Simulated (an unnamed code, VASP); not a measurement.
**Ga12Ge13O44 (amorphous 32Ga2O3-68GeO2 (mol %)) in two plane-wave programs**

Wanted: the spread between two codes on one cell, functional and k mesh. The cell is taken from a series of runs on this material, whose earlier steps may have relaxed, scaled, displaced or heated it; both programs get it as it stands.

Main program and level: unnamed code; plane waves, with VASP 6.6.1 beside it; PBE.

## Step 1: Set-up

The cell holds 69 atoms: 12 Ga, 13 Ge and 44 O. Its edges and angles: a = 9.383 Å, b = 9.383 Å, c = 9.383 Å, α = 90.0°, β = 90.0°, γ = 90.0°. As first built, before any earlier steps moved the atoms or strained the cell (in the runner's words): 69 atoms (12 Fe, 13 Ge, 44 O) placed at random at 4.74 g/cm^3, melted at 5000 K for 10 ps at fixed volume with the Morse and Coulomb pair potential with partial charges (Pedone, Malavasi, Menziani, Cormack and Segre, J. Phys. Chem. B 110, 11780 (2006)). Quenched from 5000 K to 300 K at 20 K/ps and fixed volume, held 5 ps, then minimised at fixed cell. Then Fe was replaced by Ga and the cell scaled by 1.006 (the potential has no terms for the new elements, so the cell is a start for a DFT relaxation).

## Step 2: unnamed code: single point, PBE, pair 1

The unnamed code runs on its default PAW (the set named soft_2) files.

A single point takes one fixed geometry, so differences don't come from the geometry; what else differs is listed under the comparison.

File input.yaml:

```yaml
crystal:
  lattice:
    - [9.38326, 0.0, 0.0]
    - [0.0, 9.38326, 0.0]
    - [0.0, 0.0, 9.38326]
  atoms:
    - { symbol: Ga, position: [0.31252, 0.1619, 0.84962] }
    - { symbol: Ga, position: [0.92661, 0.27167, 0.84763] }
    - { symbol: Ga, position: [0.78601, 0.81624, 0.55241] }
    - { symbol: Ga, position: [0.47655, 0.62189, 0.60724] }
    - { symbol: Ga, position: [0.72128, 0.40924, 0.64422] }
    - { symbol: Ga, position: [0.27881, 0.56842, 0.2507] }
    - { symbol: Ga, position: [0.02191, 0.92959, 0.74773] }
    - { symbol: Ga, position: [0.53118, 0.36889, 0.3343] }
    - { symbol: Ga, position: [0.26082, 0.49297, 0.87757] }
    - { symbol: Ga, position: [0.55032, 0.06316, 0.17907] }
    - { symbol: Ga, position: [0.83132, 0.92226, 0.1628] }
    - { symbol: Ga, position: [0.38547, 0.84465, 0.90543] }
    - { symbol: Ge, position: [0.06232, 0.71792, 0.04375] }
    - { symbol: Ge, position: [0.62201, 0.68794, 0.29383] }
    - { symbol: Ge, position: [0.91296, 0.57352, 0.33335] }
    - { symbol: Ge, position: [0.03247, 0.59687, 0.6842] }
    - { symbol: Ge, position: [0.06635, 0.33142, 0.15001] }
    - { symbol: Ge, position: [0.23967, 0.82869, 0.4954] }
    - { symbol: Ge, position: [0.68042, 0.02649, 0.84493] }
    - { symbol: Ge, position: [0.58921, 0.36591, 0.97413] }
    - { symbol: Ge, position: [0.91619, 0.13874, 0.4642] }
    - { symbol: Ge, position: [0.73249, 0.67929, 0.87815] }
    - { symbol: Ge, position: [0.19296, 0.99246, 0.16842] }
    - { symbol: Ge, position: [0.23206, 0.31824, 0.53848] }
    - { symbol: Ge, position: [0.49172, 0.07034, 0.56491] }
    - { symbol: O, position: [0.91503, 0.45205, 0.73947] }
    - { symbol: O, position: [0.93269, 0.97038, 0.54948] }
    - { symbol: O, position: [0.66485, 0.5964, 0.71738] }
    - { symbol: O, position: [0.08492, 0.20629, 0.51899] }
    - { symbol: O, position: [0.30254, 0.37297, 0.37495] }
    - { symbol: O, position: [0.52154, 0.12625, 0.38864] }
    - { symbol: O, position: [0.87045, 0.76583, 0.74772] }
    - { symbol: O, position: [0.85699, 0.07509, 0.3016] }
    - { symbol: O, position: [0.92529, 0.33837, 0.03656] }
    - { symbol: O, position: [0.20101, 0.91992, 0.33972] }
    - { symbol: O, position: [0.12476, 0.77172, 0.62862] }
    - { symbol: O, position: [0.8771, 0.06255, 0.82049] }
    - { symbol: O, position: [0.59346, 0.85297, 0.21274] }
    - { symbol: O, position: [0.8242, 0.76403, 0.31804] }
    - { symbol: O, position: [0.08855, 0.62688, 0.87588] }
    - { symbol: O, position: [0.05502, 0.64354, 0.22056] }
    - { symbol: O, position: [0.86294, 0.72504, 0.01879] }
    - { symbol: O, position: [0.25956, 0.74076, 0.0599] }
    - { symbol: O, position: [0.37808, 0.92307, 0.57044] }
    - { symbol: O, position: [0.41851, 0.36119, 0.89556] }
    - { symbol: O, position: [0.6909, 0.28556, 0.83566] }
    - { symbol: O, position: [0.93774, 0.60607, 0.51532] }
    - { symbol: O, position: [0.62306, 0.83302, 0.87786] }
    - { symbol: O, position: [0.65288, 0.53802, 0.9791] }
    - { symbol: O, position: [0.56004, 0.2837, 0.13905] }
    - { symbol: O, position: [0.13893, 0.26308, 0.84942] }
    - { symbol: O, position: [0.20291, 0.44622, 0.08839] }
    - { symbol: O, position: [0.30851, 0.66823, 0.44175] }
    - { symbol: O, position: [0.20871, 0.96722, 0.83752] }
    - { symbol: O, position: [0.60494, 0.7327, 0.47775] }
    - { symbol: O, position: [0.04454, 0.90592, 0.08927] }
    - { symbol: O, position: [0.99729, 0.40356, 0.30706] }
    - { symbol: O, position: [0.37987, 0.66155, 0.78811] }
    - { symbol: O, position: [0.651, 0.00339, 0.64084] }
    - { symbol: O, position: [0.73144, 0.52324, 0.31549] }
    - { symbol: O, position: [0.18837, 0.46907, 0.64504] }
    - { symbol: O, position: [0.49135, 0.06597, 0.84482] }
    - { symbol: O, position: [0.13588, 0.16635, 0.16956] }
    - { symbol: O, position: [0.36115, 0.01571, 0.09523] }
    - { symbol: O, position: [0.48141, 0.57412, 0.2407] }
    - { symbol: O, position: [0.70828, 0.04209, 0.0355] }
    - { symbol: O, position: [0.35883, 0.20161, 0.6207] }
    - { symbol: O, position: [0.79725, 0.25758, 0.5365] }
    - { symbol: O, position: [0.53885, 0.43126, 0.53477] }
kpoints:
  mp_grid: { grid: [1, 1, 1] }
hamiltonian:
  xc: pbe
scf:
  occupations: { method: fixed }
output:
  forces: true
  stress: true
  populations: true
  dos:
    method: { smearing: { sigma: 0.1 } }
    de: 0.1
    projected: { site_lists: { Ga: [Ga], Ge: [Ge], O: [O] } }
  eigenvalues: true
  write_density: true
  write_potential: true
  volumetric_format: npy
```

Started as:

```bash
$ dft run input.yaml --threads 8 --pin off --max-ram 15872MiB --backend cpu --events-out ev --progress --plain --runs-dir out
```

Numbers of over 12 decimals in the logs are rounded to 6 here.

Output:

```text
Engine: dft, aarch64-unknown-linux-gnu
Pseudopotentials: kind: paw
Pseudopotential: Ga, paw, valence charge 13, recommended cutoff 420 eV (normal), Ga.paw
Pseudopotential: Ge, paw, valence charge 14, recommended cutoff 420 eV (normal), Ge.paw
Pseudopotential: O, paw, valence charge 6, recommended cutoff 420 eV (normal), O.paw
Functional definition: PBE
  parameter kappa = 0.804
  parameter beta = 0.066725
  exchange = pbe_x(kappa = kappa, mu = beta*pi^2/3)
  correlation = pbe_c(beta = beta)
Crystal: 69 atoms, lattice volume = 826.154 Å³
Basis set: ecut = 420 eV, 16135 PW (Γ), exchange–correlation on 128×128×128 points (8 copies of the dense FFT grid, shifted against one another)
Bands: 370, of which v1, the nominal top of the filled ones, is band 301 counted from 1 (300 counted from 0)
Symmetry: 1 space group operations
Space group: P1 (ITA 1), of the structure as read, at distance tolerance 9.4e-5 Å
k-points: 1
Non-local potential: Ga, projectors of the file, l = 0: 2, l = 1: 2, l = 2: 3, l = 3: 1
Non-local potential: Ge, projectors of the file, l = 0: 2, l = 1: 2, l = 2: 3, l = 3: 1
Non-local potential: O, projectors of the file, l = 0: 2, l = 1: 2, l = 2: 1
PAW form: soft (Blöchl's): semilocal exchange-correlation on the pseudo side does not see the compensation charge
PAW one-centre angular grid: Ga, 590 points (default); XC on 64 Gauss nodes
PAW one-centre angular grid: Ge, 590 points (default); XC on 64 Gauss nodes
PAW one-centre angular grid: O, 110 points (default); XC on 64 Gauss nodes
Initial density: superposition of atomic densities (neutral atoms: chi_scale 0, normalization atom), corrected by the library's trained network
Initial wavefunctions: pseudopotential atomic-orbital guess
Functional: x = pbe(κ = 0.804, μ = 0.219515), c = pbe(β = 0.066725)
SCF iter   1: F=—  HF=-126189.370627 eV  |F-HF|=—  |Δ(HF+E_count)|=         —  Δρ=3.37e-3  dr2=9.37e-2  ethr=1.77e-3  ⟨swp⟩=4.0  Hψ=1302  notcnv=0  defer=67
preconditioner: auto → Resta (q_TF=auto, 2.588 Å⁻¹)  ε∞=3.8  [insulator: Δε(μ)=0.800 eV  Ē_g=19.045 eV  n_scr=250 (ndim 8)  ℏωp=31.7 eV  f_vac=0.086  ε∞_Penn≈3.8]
SCF iter   2: F=—  HF=-126189.361861 eV  |F-HF|=—  |Δ(HF+E_count)|=   8.77e-3  Δρ=1.81e-3  dr2=1.68e-2  ethr=1.56e-5  ⟨swp⟩=2.0  Hψ=506  notcnv=0  defer=67
SCF iter   3: F=—  HF=-126189.362355 eV  |F-HF|=—  |Δ(HF+E_count)|=   4.95e-4  Δρ=7.73e-4  dr2=5.26e-3  ethr=2.79e-6  ⟨swp⟩=2.0  Hψ=527  notcnv=0  defer=67
SCF iter   4: F=—  HF=-126189.362702 eV  |F-HF|=—  |Δ(HF+E_count)|=   3.47e-4  Δρ=2.74e-4  dr2=5.82e-4  ethr=8.74e-7  ⟨swp⟩=2.0  Hψ=443  notcnv=0  defer=67
SCF iter   5: F=—  HF=-126189.362699 eV  |F-HF|=—  |Δ(HF+E_count)|=   2.70e-6  Δρ=1.23e-4  dr2=1.17e-4  ethr=9.66e-8  ⟨swp⟩=2.0  Hψ=526  notcnv=0  defer=63
SCF iter   6: F=—  HF=-126189.362716 eV  |F-HF|=—  |Δ(HF+E_count)|=   1.71e-5  Δρ=5.21e-5  dr2=2.15e-5  ethr=1.94e-8  ⟨swp⟩=2.0  Hψ=507  notcnv=0  defer=61
SCF iter   7: F=—  HF=-126189.363632 eV  |F-HF|=—  |Δ(HF+E_count)|=   9.16e-4  Δρ=1.76e-5  dr2=2.71e-6  ethr=3.56e-9  ⟨swp⟩=2.0  Hψ=609  notcnv=0  defer=61
SCF iter   8: F=—  HF=-126189.363634 eV  |F-HF|=—  |Δ(HF+E_count)|=   2.35e-6  Δρ=9.70e-6  dr2=7.52e-7  ethr=4.49e-10  ⟨swp⟩=2.0  Hψ=525  notcnv=0  defer=61
SCF iter   9: F=-126189.363634 eV  HF=-126189.363634 eV  |F-HF|=5.17e-8  |Δ(HF+E_count)|=   1.92e-7  Δρ=3.19e-6  dr2=8.65e-8  ethr=1.66e-11  ⟨swp⟩=13.0  Hψ=3000  notcnv=0
SCF 1 converged in 9 iterations: F = -126189.363634 eV  dr2 = 8.65e-8
  greatest PAW one-centre occupation: 0.999 electrons in one spin orbital (limit 2), on the Ge atom at site 12 (counted from 0), in its partial waves of l = 2
SCF converged after 9 iterations
Free energy (F): -126189.363634 eV
Harris-Foulkes:  -126189.363634 eV  (|F-HF|=5.17e-8)
Internal energy: -126189.363634 eV  (E = F + TS)
E sigma→0 (E₀):  -126189.363634 eV
Fermi energy:    6.647343 eV
--- Per-component energies (eV) ---
  E_band       = -3184.898676
  E_kinetic    = 10517.865808
  E_local      = -72733.723065  (includes V_loc(G=0)·N_el)
  E_nonlocal   = 12849.306876
  E_hartree    = 31359.503100
  E_xc         = -4989.667912
  E_vxc        = -5599.292117  (∫ρ·V_xc dr)
  E_paw        = -57298.590149  (= ΣΔE_a)
  E_vpaw       = -10938.159214  (= ΣTr[D̂ρ^β])
  E_aug_tail   = 0.110143  (compensation charges beyond the density's cutoff)
  E_ewald      = -45894.168435
  E_smearing   = -0.000000  (= −TS)
  E_closure    = 0.000000  (closes the sum)
  Σ components = -126189.363634   (vs F -126189.363634, Δ=0.00e0)
--- Forces (eV/Å), atoms counted from 1 ---
  atom   1  Ga    -0.96505269     0.12099549    -0.60024495
  atom   2  Ga     0.95884010     0.35258315     0.97802721
  atom   3  Ga     0.22573486    -0.16916371    -0.70668400
  atom   4  Ga     0.74618602    -0.15134853    -0.01047868
  atom   5  Ga     0.38347410     0.06817119     0.13855346
[...]
atom   8  Ga    -0.59806635     0.60304966     0.55655340
  atom   9  Ga    -0.01452888    -0.17909251     0.15795116
  atom  10  Ga    -0.41778362    -0.80146916     0.38846333
  atom  11  Ga     0.00223479    -0.31832117     0.99700372
  atom  12  Ga    -1.05580670    -0.47381058    -0.29288584
  atom  13  Ge     0.02674535    -0.15714959     0.31265909
  atom  14  Ge     1.48515277     0.38366138     0.30386600
  atom  15  Ge     0.15795100     0.12751165    -0.93811672
  atom  16  Ge    -0.43749711    -0.61570166    -0.65734094
  atom  17  Ge    -0.61406878     0.59189229    -0.34664272
  atom  18  Ge     0.21254634     0.61121629    -1.33339587
  atom  19  Ge     0.03467242    -0.14852319    -0.65572846
  atom  20  Ge     0.48572871     1.02744421    -0.88302169
  atom  21  Ge     0.17726611     0.56094969    -0.32456821
  atom  22  Ge     0.57887451    -0.66114803    -0.06036747
  atom  23  Ge    -0.02707065    -0.22281023     0.97309278
  atom  24  Ge    -0.88394480    -0.11586517    -0.71734600
  atom  25  Ge    -0.69622672    -0.09911847    -0.58287063
  atom  26  O     -1.20214461    -1.12299962     0.28602600
[...]
atom  62  O     -1.71617295    -0.32722273     0.21315481
  atom  63  O      0.45564529    -0.74943100     0.65201802
  atom  64  O      1.97195551     0.09075055    -0.93506776
  atom  65  O     -1.04803348    -1.85507606    -0.30926528
  atom  66  O      0.06530963     0.27770049     2.23947761
  atom  67  O      0.31011909    -0.06238900     1.62343885
  atom  68  O     -1.29052383     0.97143613     0.56251892
  atom  69  O      0.54683709     0.09661497     0.05601349
  max |Σ_I F_I| component: 9.81e-5 eV/Å
--- Stress (GPa, compression-positive) ---
       -4.379675      -1.502872      -0.665723
       -1.502872      -4.196493      -0.453803
       -0.665722      -0.453803      -2.299172
  P = ⅓ Tr σ = -3.6251 GPa (-36.251 kbar)
--- Band table (eV) ---
  k-point 0: bands = [... 297 lower, 6.3299, 6.3827, 6.4279, 6.6473, 7.4242, 9.5933, 9.8368, 9.9746, ... 65 higher]
--- Löwdin populations: 69 sites ---
  site symbol       q [e]
     0     Ga     12.0047
     1     Ga     11.9816
     2     Ga     11.9855
     3     Ga     11.9993
     4     Ga     11.9886
     5     Ga     11.9972
     6     Ga     12.0097
     7     Ga     11.9696
     8     Ga     11.9886
     9     Ga     11.9561
    10     Ga     11.9951
    11     Ga     11.9966
    12     Ge     12.4704
    13     Ge     12.4440
    14     Ge     12.4418
    15     Ge     12.4689
    16     Ge     12.4007
    17     Ge     12.3849
    18     Ge     12.4896
    19     Ge     12.3962
    20     Ge     12.4239
    21     Ge     12.4484
    22     Ge     12.3869
    23     Ge     12.4071
[...]
61      O      6.6845
    62      O      6.7555
    63      O      6.6655
    64      O      6.6651
    65      O      6.6438
    66      O      6.6866
    67      O      6.7310
    68      O      6.6308
  spilling = 0.003970 (of n_electrons = 602.000000)
```

Run time: 7.1 s. Hardware: 8 threads of Arm Neoverse V2, shared host; peak memory 1.2 GiB.

Reading the cycles: dr2 is the Hartree energy of the density residual (eV), the measure of convergence; HF is the Harris–Foulkes estimate of the energy, which meets the free energy F at convergence.

## Step 3: VASP: single point, PBE, pair 1

The same cell, functional and mesh now go to VASP, with its own data sets.

Lines of VASP's logs that name or quote its potential files are left out.

File INCAR:

```
SYSTEM = Ga12Ge13O44
PREC = Accurate
ENCUT = 600
EDIFF = 1E-06
NELM = 120
ISMEAR = 0
SIGMA = 0.01
LREAL = Auto
ALGO = Normal
GGA = PE
NBANDS = 352
LORBIT = 11
LWAVE = .FALSE.
LCHARG = .FALSE.
ISIF = 2
LASPH = .TRUE.
GGA_COMPAT = .FALSE.
EFERMI = MIDGAP
NCORE = 2
```

File POSCAR:

```
Ga12Ge13O44
1.0
    9.3832600000      0.0000000000      0.0000000000
    0.0000000000      9.3832600000      0.0000000000
    0.0000000000      0.0000000000      9.3832600000
Ga Ge O
12 13 44
Direct
    0.3125200000      0.1619000000      0.8496200000
    0.9266100000      0.2716700000      0.8476300000
    0.7860100000      0.8162400000      0.5524100000
    0.4765500000      0.6218900000      0.6072400000
    0.7212800000      0.4092400000      0.6442200000
    0.2788100000      0.5684200000      0.2507000000
    0.0219100000      0.9295900000      0.7477300000
    0.5311800000      0.3688900000      0.3343000000
    0.2608200000      0.4929700000      0.8775700000
    0.5503200000      0.0631600000      0.1790700000
    0.8313200000      0.9222600000      0.1628000000
    0.3854700000      0.8446500000      0.9054300000
    0.0623200000      0.7179200000      0.0437500000
    0.6220100000      0.6879400000      0.2938300000
    0.9129600000      0.5735200000      0.3333500000
    0.0324700000      0.5968700000      0.6842000000
    0.0663500000      0.3314200000      0.1500100000
    0.2396700000      0.8286900000      0.4954000000
    0.6804200000      0.0264900000      0.8449300000
    0.5892100000      0.3659100000      0.9741300000
    0.9161900000      0.1387400000      0.4642000000
    0.7324900000      0.6792900000      0.8781500000
    0.1929600000      0.9924600000      0.1684200000
    0.2320600000      0.3182400000      0.5384800000
    0.4917200000      0.0703400000      0.5649100000
    0.9150300000      0.4520500000      0.7394700000
    0.9326900000      0.9703800000      0.5494800000
    0.6648500000      0.5964000000      0.7173800000
    0.0849200000      0.2062900000      0.5189900000
    0.3025400000      0.3729700000      0.3749500000
    0.5215400000      0.1262500000      0.3886400000
    0.8704500000      0.7658300000      0.7477200000
    0.8569900000      0.0750900000      0.3016000000
    0.9252900000      0.3383700000      0.0365600000
    0.2010100000      0.9199200000      0.3397200000
    0.1247600000      0.7717200000      0.6286200000
    0.8771000000      0.0625500000      0.8204900000
    0.5934600000      0.8529700000      0.2127400000
    0.8242000000      0.7640300000      0.3180400000
    0.0885500000      0.6268800000      0.8758800000
    0.0550200000      0.6435400000      0.2205600000
    0.8629400000      0.7250400000      0.0187900000
    0.2595600000      0.7407600000      0.0599000000
    0.3780800000      0.9230700000      0.5704400000
    0.4185100000      0.3611900000      0.8955600000
    0.6909000000      0.2855600000      0.8356600000
    0.9377400000      0.6060700000      0.5153200000
    0.6230600000      0.8330200000      0.8778600000
    0.6528800000      0.5380200000      0.9791000000
    0.5600400000      0.2837000000      0.1390500000
    0.1389300000      0.2630800000      0.8494200000
    0.2029100000      0.4462200000      0.0883900000
    0.3085100000      0.6682300000      0.4417500000
    0.2087100000      0.9672200000      0.8375200000
    0.6049400000      0.7327000000      0.4777500000
    0.0445400000      0.9059200000      0.0892700000
    0.9972900000      0.4035600000      0.3070600000
    0.3798700000      0.6615500000      0.7881100000
    0.6510000000      0.0033900000      0.6408400000
    0.7314400000      0.5232400000      0.3154900000
    0.1883700000      0.4690700000      0.6450400000
    0.4913500000      0.0659700000      0.8448200000
    0.1358800000      0.1663500000      0.1695600000
    0.3611500000      0.0157100000      0.0952300000
    0.4814100000      0.5741200000      0.2407000000
    0.7082800000      0.0420900000      0.0355000000
    0.3588300000      0.2016100000      0.6207000000
    0.7972500000      0.2575800000      0.5365000000
    0.5388500000      0.4312600000      0.5347700000
```

File KPOINTS:

```
Automatic mesh
0
Gamma
1 1 1
0 0 0
```

PAW data sets: Ga_d, Ge_d and O (PBE family, release 64).

Started as:

```bash
$ mpirun -np 8 vasp_gam
```

Output:

```text
[banner, memory and clock lines left out]
running    8 mpi-ranks, on    1 nodes
[...]
LDA part: xc-table for (Slater+PW92), standard interpolation
 POSCAR, INCAR and KPOINTS ok, starting setup
[...]
entering main loop
       N       E                     dE             d eps       ncg     rms          rms(c)
DAV:   1     0.202360292598E+05    0.20236E+05   -0.21770E+05   856   0.485E+03
DAV:   2     0.511684523301E+04   -0.15119E+05   -0.13900E+05   704   0.140E+03
DAV:   3     0.469009592207E+03   -0.46478E+04   -0.43865E+04   848   0.452E+02
DAV:   4    -0.386195102306E+03   -0.85520E+03   -0.82014E+03   832   0.201E+02
[...]
DAV:  16    -0.412870785208E+03   -0.57284E-05   -0.95623E-05  1080   0.697E-02    0.100E-02
DAV:  17    -0.412870790768E+03   -0.55596E-05   -0.64280E-05   976   0.252E-02    0.439E-03
DAV:  18    -0.412870791698E+03   -0.92979E-06   -0.53592E-06   664   0.128E-02
   1 F= -.41287079E+03 E0= -.41287079E+03  d E =0.000000E+00
```

Parts of OUTCAR (step 3):

```text
 POSITION                                       TOTAL-FORCE (eV/Angst)
 -----------------------------------------------------------------------------------
      2.93246      1.51915      7.97221        -0.945179      0.130473     -0.586523
      8.69462      2.54915      7.95353         0.939545      0.345571      0.965917
      7.37534      7.65899      5.18341         0.211854     -0.171817     -0.722766
      4.47159      5.83536      5.69789         0.703057     -0.137487     -0.023011
      6.76796      3.84001      6.04488         0.388308      0.056707      0.117342
      2.61615      5.33363      2.35238        -0.435105      0.107682      0.073228
      0.20559      8.72258      7.01614         0.095956      0.275001     -0.527041
      4.98420      3.46139      3.13682        -0.574759      0.584521      0.550172
      2.44734      4.62567      8.23447        -0.015244     -0.192382      0.148187
      5.16380      0.59265      1.68026        -0.408075     -0.790251      0.403745
      7.80049      8.65381      1.52759        -0.001649     -0.320147      0.980088
      3.61697      7.92557      8.49589        -1.013165     -0.447857     -0.280244
      0.58476      6.73643      0.41052         0.018006     -0.167783      0.304082
      5.83648      6.45512      2.75708         1.411379      0.397276      0.280016
[...]
-----------------------------------------------------------------------------------
    total drift:                               -0.015056     -0.017570     -0.001648

  FREE ENERGIE OF THE ION-ELECTRON SYSTEM (eV)
  ---------------------------------------------------
  free  energy   TOTEN  =      -412.8707916977 eV

  energy  without entropy=     -412.8707916977  energy(sigma->0) =     -412.87079170

[... 2 further parts left out ...]
```

The run ends at a pressure of -3.81 GPa, with forces up to 2.5 eV/Å.

[end of part 1 of 3]

[Lines on the potential files, build, host, timing and source positions are cut from VASP's logs without a mark.]

[Logs are printed without paths, hosts, clocks, repeated set-up lines and the standing remarks that a program may print on its own settings, such as how far it seeks lower states.]

[Hosts, paths, dates, database ids (printed as entryN), source tags and the programs' standing remarks are cut or masked in the printed files.]

[VASP runs that did not converge can be left out without a line of their own.]
